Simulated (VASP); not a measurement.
# SnSeS (P3m1) in VASP: further runs

Runs on SnSeS. Level: r2SCAN. Tasks: single point.

Everything below comes from runs of VASP 6.6.1. Logs are shortened: lines on timing, memory, paths and dates and some standing lists are left out, and cuts for length are marked.

## Step 1: The cell of the first run

It takes space group P3m1 (No. 156, trigonal). Conventional cell: a = 3.760 Å, b = 3.760 Å, c = 6.364 Å, α = 90.00°, β = 90.00°, γ = 120.00°. Sn (site symmetry 3m) has 3 S at 2.61 Å and 3 Se at 2.69 Å within 3.4 Å. Se (site symmetry 3m) has 3 Sn at 2.69 Å within 3.5 Å. S (site symmetry 3m) has 3 Sn at 2.61 Å within 3.4 Å.

## Step 2: Single point, r2SCAN

POSCAR

```
SnSeS
1.0
    3.7602000000      0.0000000000      0.0000000000
   -1.8801000000      3.2564300000      0.0000000000
    0.0000000000      0.0000000000      6.3640300000
Sn Se S
1 1 1
Direct
    0.3333333333      0.6666666667      0.0076500000
    0.0000000000      0.0000000000      0.7577100000
    0.6666666667      0.3333333333      0.2346400000
```

INCAR.step1

```
ALGO = Normal ; EDIFF = 1E-5
ENCUT = 550 ; GGA = PE
GGA_COMPAT = F ; ISMEAR = 0
LASPH = T ; LCHARG = F
LREAL = F ; LWAVE = T
NBANDS = 20 ; NELM = 120
PREC = Accurate ; SIGMA = 0.01
```

INCAR.step2

```
ALGO = Normal ; EDIFF = 1E-6
ENCUT = 550 ; GGA_COMPAT = F
ISIF = 2 ; ISMEAR = 0
ISTART = 1 ; LASPH = T
LCHARG = F ; LMIXTAU = T
LREAL = F ; LWAVE = F
METAGGA = R2SCAN ; NBANDS = 20
NELM = 120 ; PREC = Accurate
SIGMA = 0.01
```

KPOINTS

```
k-points
0
Gamma
  6 6 4
```

Potentials or basis: VASP PAW PBE potentials, release 64 (Sn_d, Se, S).

Launch:

```bash
cat potpaw_PBE.64/Sn_d/POTCAR potpaw_PBE.64/Se/POTCAR potpaw_PBE.64/S/POTCAR > POTCAR
cp INCAR.step1 INCAR
mpirun -np 1 vasp_std > vasp.out
cp INCAR.step2 INCAR
mpirun -np 1 vasp_std > vasp.out
```

OUTCAR:

```text
EDIFF = 1E-6
   ENCUT = 550
   ISIF = 2
   ISMEAR = 0
   ISTART = 1
   LASPH = T
   LREAL = F
   METAGGA = R2SCAN
   NELM = 120
   PREC = Accurate

 ion  position               nearest neighbor table
   1  0.333  0.667  0.008-   3 2.61   3 2.61   3 2.61   2 2.69   2 2.69   2 2.69
   2  0.000  0.000  0.758-   1 2.69   1 2.69   1 2.69
   3  0.667  0.333  0.235-   1 2.61   1 2.61   1 2.61

  LATTYP: Found a hexagonal cell.
 ALAT       =     3.7602000000
 C/A-ratio  =     1.6924711452

  Lattice vectors:

 A1 = (   3.7602000000,   0.0000000000,   0.0000000000)
 A2 = (  -1.8801000000,   3.2564300000,   0.0000000000)
 A3 = (   0.0000000000,   0.0000000000,   6.3640300000)

Analysis of symmetry for initial positions (statically):
=====================================================================
 Subroutine PRICEL returns:
 Original cell was already a primitive cell.

 Routine SETGRP: Setting up the symmetry group for a
 hexagonal supercell.

 Subroutine GETGRP returns: Found  6 space group operations
 (whereof  6 operations were pure point group operations)
 out of a pool of 24 trial point group operations.

The static configuration has the point symmetry C_3v.

Analysis of symmetry for dynamics (positions and initial velocities):
=====================================================================
 Subroutine PRICEL returns:
 Original cell was already a primitive cell.

 Routine SETGRP: Setting up the symmetry group for a
 hexagonal supercell.

 Subroutine GETGRP returns: Found  6 space group operations
 (whereof  6 operations were pure point group operations)
 out of a pool of 24 trial point group operations.

The dynamic configuration has the point symmetry C_3v.

 Subroutine INISYM returns: Found  6 space group operations
 (whereof  6 operations are pure point group operations),
 and found     1 'primitive' translations

----------------------------------------------------------------------------------------

                                     Primitive cell

  volume of cell :      77.9265

  direct lattice vectors                    reciprocal lattice vectors
     3.760200000  0.000000000  0.000000000     0.265943301  0.153542376  0.000000000
    -1.880100000  3.256430000  0.000000000     0.000000000  0.307084752  0.000000000
     0.000000000  0.000000000  6.364030000     0.000000000  0.000000000  0.157133137

  length of vectors
     3.760200000  3.760201106  6.364030000     0.307084843  0.307084752  0.157133137

  position of ions in fractional coordinates (direct lattice)
     0.333333333  0.666666667  0.007650000
     0.000000000  0.000000000  0.757710000
     0.666666667  0.333333333  0.234640000

  ion indices of the primitive-cell ions
   primitive index   ion index
                 1           1
                 2           2
                 3           3

----------------------------------------------------------------------------------------

 KPOINTS: k-points

Automatic generation of k-mesh.
 Grid dimensions read from file:
 generate k-points for:    6    6    4

 Generating k-lattice:

  Cartesian coordinates                     Fractional coordinates (reciprocal lattice)
     0.044323883  0.025590396  0.000000000     0.166666667  0.000000000  0.000000000
     0.000000000  0.051180792  0.000000000     0.000000000  0.166666667  0.000000000
     0.000000000  0.000000000  0.039283284     0.000000000  0.000000000  0.250000000

  Length of vectors
     0.051180807  0.051180792  0.039283284

  Shift w.r.t. Gamma in fractional coordinates (k-lattice)
     0.000000000  0.000000000  0.000000000

 Subroutine IBZKPT returns following result:
 ===========================================

 Found     24 irreducible k-points:

 Following reciprocal coordinates:
            Coordinates               Weight
  0.000000  0.000000  0.000000      1.000000
  0.166667  0.000000  0.000000      6.000000
  0.333333  0.000000  0.000000      6.000000
  0.500000  0.000000  0.000000      3.000000
  0.166667  0.166667  0.000000      6.000000
  0.333333  0.166667  0.000000     12.000000
[... 16 lines left out ...]
  0.333333  0.166667  0.500000     12.000000
  0.333333  0.333333  0.500000      2.000000
   k-points           NKPTS =     24   k-points in BZ     NKDIM =     24   number of bands    NBANDS=     20
   number of dos      NEDOS =    301   number of ions     NIONS =      3
   total plane-waves  NPLWV =  45000
   dimension x,y,z NGX =    30 NGY =   30 NGZ =   50
   dimension x,y,z NGXF=    60 NGYF=   60 NGZF=  100
   ions per type =               1   1   1
   NGX,Y,Z   is equivalent  to a cutoff of  13.26, 13.26, 13.06 a.u.
   NGXF,Y,Z  is equivalent  to a cutoff of  26.53, 26.53, 26.12 a.u.
 SYSTEM =  unknown system
   PREC   = accura    normal or accurate (medium, high low for compatibility)
   ISTART =      1    job   : 0-new  1-cont  2-samecut
   ICHARG =      0    charge: 1-file 2-atom 10-const
   ISPIN  =      1    spin polarized calculation?
   LNONCOLLINEAR =      F non collinear calculations
   LSORBIT =      F    spin-orbit coupling
   LASPH  =      T    aspherical Exc in radial PAW
   ENCUT  =  550.0 eV  40.42 Ry    6.36 a.u.   7.19  7.19 12.17*2*pi/ulx,y,z
   NELM   =    120;   NELMIN=  2; NELMDL=  0     # of ELM steps
   EDIFF  = 0.1E-05   stopping-criterion for ELM
   LREAL  =      F    real-space projection
   EDIFFG = 0.1E-04   stopping-criterion for IOM
   NSW    =      0    number of steps for IOM
   IBRION =     -1    ionic relax: 0-MD 1-quasi-New 2-CG
   NFREE  =      0    steps in history (QN), initial steepest desc. (CG)
   ISIF   =      2    stress and relaxation
   ISYM   =      2    0-nonsym 1-usesym 2-fastsym
   POTIM  = 0.5000    time-step for ionic-motion
   TEBEG  =    0.0;   TEEND  =   0.0 temperature during run
   PSTRESS=    0.0 pullay stress
   NELECT =      26.0000    total number of electrons
   NUPDOWN=      -1.0000    fix difference up-down
   EMIN   =  10.00;   EMAX   =-10.00  energy-range for DOS
   EFERMI =   0.00;   METHOD = LEGACY
   ISMEAR =     0;   SIGMA  =   0.01  broadening in eV -4-tet -1-fermi 0-gaus
   EFERMI_NEDOS =   21; number of points for ismear=-14 and -15
   IALGO  =     38    algorithm
   IMIX   =      4    mixing-type and parameters
     AMIX     =   0.40;   BMIX     =  1.00
     AMIX_MAG =   1.60;   BMIX_MAG =  1.00
  volume/ion in A,a.u.               =      25.98       175.29
  Fermi-wavevector in a.u.,A,eV,Ry     =   1.135458  2.145704 17.541506  1.289264
  Thomas-Fermi vector in A             =   2.272162
   LORBIT       =      0    0 simple, 1 ext, 2 COOP (PROOUT), +10 PAW based schemes
   METAGGA = R2SCAN    functional components
   LHFCALC =     F    Hartree Fock is set to
   AEXX    =    0.0000 exact exchange contribution
   IVDW    =     0    specifies the selected vdW correction
   LEPSILON=     F    determine dielectric tensor
   LRPA    =     F    only Hartree local field effects (RPA)
 non-spin polarized calculation
 Gauss-broadening in eV      SIGMA  =   0.01
  energy-cutoff  :      550.00
  volume of cell :       77.93
 maximum number of plane-waves:      2307
 NGX is ok and might be reduce to    30
   NGX = 15   NGY = 15   NGZ = 25

 number of electron      26.0000005 magnetization

 Free energy of the ion-electron system (eV)
  ---------------------------------------------------
  ext. energy  EPLUGINS =         0.00000000
  ---------------------------------------------------
  free energy    TOTEN  =       -48.38621761 eV

  energy without entropy =      -48.38621761  energy(sigma->0) =      -48.38621761

 E-fermi :   3.5485     XC(G=0):  -9.6899

 val. band max:        3.4008954347   @ k =   0.0000   0.0000   0.5000
 cond. band min:       4.6933105601   @ k =   0.5000   0.0000   0.5000
 fundamental gap:      1.2924151254
 Fermi energy:         3.5485341413

 k-point     1 :       0.0000    0.0000    0.0000
  band No.  band energies     occupation
      1     -18.3742      2.00000
      2     -18.3742      2.00000
      3     -18.3180      2.00000
      4     -18.3029      2.00000
      5     -18.3029      2.00000
      6     -10.7969      2.00000
[... 12 lines left out ...]
     19      13.0994      0.00000
     20      13.0995      0.00000

 k-point     2 :       0.1667    0.0000    0.0000
  band No.  band energies     occupation
      1     -18.3906      2.00000
      2     -18.3648      2.00000
      3     -18.3124      2.00000
      4     -18.3054      2.00000
      5     -18.2995      2.00000
      6     -10.5074      2.00000
[... 12 lines left out ...]
     19      12.6762      0.00000
     20      13.2773      0.00000

 k-point     3 :       0.3333    0.0000    0.0000
  band No.  band energies     occupation
      1     -18.4264      2.00000
      2     -18.3533      2.00000
      3     -18.3228      2.00000
      4     -18.2856      2.00000
      5     -18.2852      2.00000
      6      -9.7343      2.00000
[... 12 lines left out ...]
     19      12.9806      0.00000
     20      13.6201      0.00000

 k-point     4 :       0.5000    0.0000    0.0000
  band No.  band energies     occupation
      1     -18.4449      2.00000
      2     -18.3510      2.00000
      3     -18.3282      2.00000
      4     -18.2749      2.00000
      5     -18.2745      2.00000
      6      -9.0686      2.00000
[... 12 lines left out ...]
     19      13.6714      0.00000
     20      14.3682      0.00000

 k-point     5 :       0.1667    0.1667    0.0000
  band No.  band energies     occupation
      1     -18.4096      2.00000
      2     -18.3627      2.00000
      3     -18.3136      2.00000
      4     -18.3031      2.00000
      5     -18.2844      2.00000
      6      -9.9691      2.00000
[... 12 lines left out ...]
     19      11.4279      0.00000
     20      13.7989      0.00000

 k-point     6 :       0.3333    0.1667    0.0000
  band No.  band energies     occupation
      1     -18.4272      2.00000
      2     -18.3660      2.00000
      3     -18.3179      2.00000
      4     -18.2882      2.00000
      5     -18.2748      2.00000
      6      -9.1415      2.00000
[... 12 lines left out ...]
     19      12.6659      0.00000
     20      13.8113      0.00000

 k-point     7 :       0.3333    0.3333    0.0000
  band No.  band energies     occupation
      1     -18.4008      2.00000
      2     -18.3979      2.00000
      3     -18.2990      2.00000
      4     -18.2982      2.00000
      5     -18.2793      2.00000
      6      -8.6080      2.00000
[... 12 lines left out ...]
     19      12.3566      0.00000
     20      12.8592      0.00000
[... 277 lines left out ...]
 k-point    20 :       0.3333    0.0000    0.5000
  band No.  band energies     occupation
      1     -18.4265      2.00000
      2     -18.3534      2.00000
      3     -18.3229      2.00000
      4     -18.2855      2.00000
      5     -18.2852      2.00000
      6      -9.6507      2.00000
[... 12 lines left out ...]
     19      13.3513      0.00000
     20      14.2185      0.00000

 k-point    21 :       0.5000    0.0000    0.5000
  band No.  band energies     occupation
      1     -18.4450      2.00000
      2     -18.3511      2.00000
      3     -18.3282      2.00000
      4     -18.2749      2.00000
      5     -18.2745      2.00000
      6      -9.0141      2.00000
[... 12 lines left out ...]
     19      14.1074      0.00000
     20      14.6896      0.00000

 k-point    22 :       0.1667    0.1667    0.5000
  band No.  band energies     occupation
      1     -18.4097      2.00000
      2     -18.3627      2.00000
      3     -18.3136      2.00000
      4     -18.3031      2.00000
      5     -18.2844      2.00000
      6      -9.8800      2.00000
[... 12 lines left out ...]
     19      12.2726      0.00000
     20      13.2497      0.00000

 k-point    23 :       0.3333    0.1667    0.5000
  band No.  band energies     occupation
      1     -18.4273      2.00000
      2     -18.3661      2.00000
      3     -18.3179      2.00000
      4     -18.2882      2.00000
      5     -18.2748      2.00000
      6      -9.0809      2.00000
[... 12 lines left out ...]
     19      12.7460      0.00000
     20      13.5941      0.00000

 k-point    24 :       0.3333    0.3333    0.5000
  band No.  band energies     occupation
      1     -18.4008      2.00000
      2     -18.3980      2.00000
      3     -18.2990      2.00000
      4     -18.2982      2.00000
      5     -18.2792      2.00000
      6      -8.6006      2.00000
[... 12 lines left out ...]
     19      12.9436      0.00000
     20      13.2707      0.00000

------------------------ aborting loop because EDIFF is reached ----------------------------------------

  FORCE on cell =-STRESS in cart. coord.  units (eV):
  Direction    XX          YY          ZZ          XY          YZ          ZX
  --------------------------------------------------------------------------------------
  -------------------------------------------------------------------------------------
  Total       -0.0090496     -0.0090496     -0.0183830      0.0000000     -0.0000000      0.0000000
  in kB       -0.1860600     -0.1860602     -0.3779570      0.0000000     -0.0000000      0.0000000
  external PRESSURE =      -0.2500257 kB  Pullay stress =       0.0000000 kB

 VOLUME and BASIS-vectors are now :
 -----------------------------------------------------------------------------
  energy-cutoff  :      550.00
  volume of cell :       77.93
      direct lattice vectors                 reciprocal lattice vectors
     3.760200000  0.000000000  0.000000000     0.265943301  0.153542376  0.000000000
    -1.880100000  3.256430000  0.000000000     0.000000000  0.307084752  0.000000000
     0.000000000  0.000000000  6.364030000     0.000000000  0.000000000  0.157133137

 POSITION                                       TOTAL-FORCE (eV/Angst)
 -----------------------------------------------------------------------------------
     -0.00000      2.17095      0.04868        -0.000000     -0.000000     -0.000497
      0.00000      0.00000      4.82209        -0.000000      0.000000      0.010437
      1.88010      1.08548      1.49326         0.000000     -0.000000     -0.009940
 -----------------------------------------------------------------------------------
    total drift:                               -0.000000     -0.000002      0.002953

  FREE ENERGIE OF THE ION-ELECTRON SYSTEM (eV)
  ---------------------------------------------------
  free  energy   TOTEN  =       -48.3862176103 eV

  energy  without entropy=      -48.3862176103  energy(sigma->0) =      -48.38621761
```

Wall time 3.7 min (1 thread of Intel Xeon (Emerald Rapids), shared host); peak memory 0.23 GiB.

Results:

```
Free energy            : -48.3862 eV
Pressure               : 0.0 GPa
Largest force          : 0.010 eV/Å
Band gap on the k mesh : 1.29 eV (least direct gap 1.75 eV)
```

Forces on the atoms (eV/Å):
```
Sn   0.000  0.000  0.000
Se   0.000  0.000  0.010
S    0.000  0.000 -0.010
```

Levels at points of the mesh, in eV from the valence-band top:
| k point | band 11 | band 12 | band 13 | band 14 | band 15 | band 16 |
| --- | --- | --- | --- | --- | --- | --- |
| (0.00, 0.00, 0.00) | -0.32 | -0.04 | -0.04 | 1.79 | 3.84 | 5.34 |
| (0.50, 0.00, 0.00) | -2.61 | -0.94 | -0.33 | 1.50 | 4.62 | 6.26 |
| (0.00, 0.00, 0.50) | -0.99 | 0.00 | 0.00 | 2.76 | 3.87 | 5.19 |
| (0.50, 0.00, 0.50) | -2.03 | -0.74 | -0.53 | 1.29 | 4.90 | 5.66 |

Caveat: the PAW data sets were made with another functional, which shifts forces and pressure a little; spin-orbit coupling is left out, which moves the levels of the heavy elements. A k mesh can miss the band edges.

## Step 3: Single point, r2SCAN

POSCAR is that of step 2.

INCAR.step1

```
SYSTEM = SnSeS
PREC = Accurate
ENCUT = 550
ISMEAR = 0
SIGMA = 0.01
LREAL = .False.
LASPH = .True.
NELM = 120
NBANDS = 20
GGA = PE
ALGO = Normal
EDIFF = 1E-5
LWAVE = .True.
LCHARG = .False.
GGA_COMPAT = .False.
```

INCAR.step2

```
SYSTEM = SnSeS
PREC = Accurate
ENCUT = 550
EDIFF = 1E-6
ISMEAR = 0
SIGMA = 0.01
LREAL = .False.
LASPH = .True.
NELM = 120
ALGO = Normal
ISIF = 2
LWAVE = .False.
LCHARG = .False.
METAGGA = R2SCAN
LMIXTAU = .True.
NBANDS = 20
ISTART = 1
GGA_COMPAT = .False.
```

KPOINTS

```
Automatic mesh
0
Gamma
  6 6 4
  0 0 0
```

Potentials or basis: VASP PAW PBE potentials, release 64 (Sn_d, Se, S).

Launch:

```bash
cat potpaw_PBE.64/Sn_d/POTCAR potpaw_PBE.64/Se/POTCAR potpaw_PBE.64/S/POTCAR > POTCAR
cp INCAR.step1 INCAR
mpirun -np 1 vasp_std > vasp.out
cp INCAR.step2 INCAR
mpirun -np 1 vasp_std > vasp.out
```

Run time: 2.6 min. Hardware: 1 thread of Intel Xeon 8481C, shared host; peak memory 0.24 GiB.

It converged, with:

```yaml
Free_energy: -48.3862 eV
Pressure: 0.0 GPa
Largest_force: 0.010 eV/Å
Band_gap_on_the_k_mesh: 1.29 eV (least direct gap 1.75 eV)
```

Forces on the atoms (eV/Å):
```
Sn   0.000  0.000  0.000
Se   0.000  0.000  0.010
S    0.000  0.000 -0.010
```

Levels at points of the mesh, in eV from the valence-band top:
| k point | band 9 | band 10 | band 11 | band 12 | band 13 | band 14 | band 15 | band 16 | band 17 | band 18 |
| --- | --- | --- | --- | --- | --- | --- | --- | --- | --- | --- |
| (0.00, 0.00, 0.00) | -0.97 | -0.97 | -0.32 | -0.04 | -0.04 | 1.79 | 3.84 | 5.34 | 5.34 | 8.67 |
| (0.50, 0.00, 0.00) | -4.47 | -2.65 | -2.61 | -0.94 | -0.33 | 1.50 | 4.62 | 6.26 | 6.32 | 7.50 |
| (0.00, 0.00, 0.50) | -1.80 | -0.99 | -0.99 | 0.00 | 0.00 | 2.76 | 3.87 | 5.19 | 5.19 | 9.07 |
| (0.50, 0.00, 0.50) | -4.74 | -2.52 | -2.03 | -0.74 | -0.53 | 1.29 | 4.90 | 5.66 | 6.51 | 6.87 |

Caveat: the PAW data sets were made with another functional, which shifts forces and pressure a little; spin-orbit coupling is left out, which moves the levels of the heavy elements.
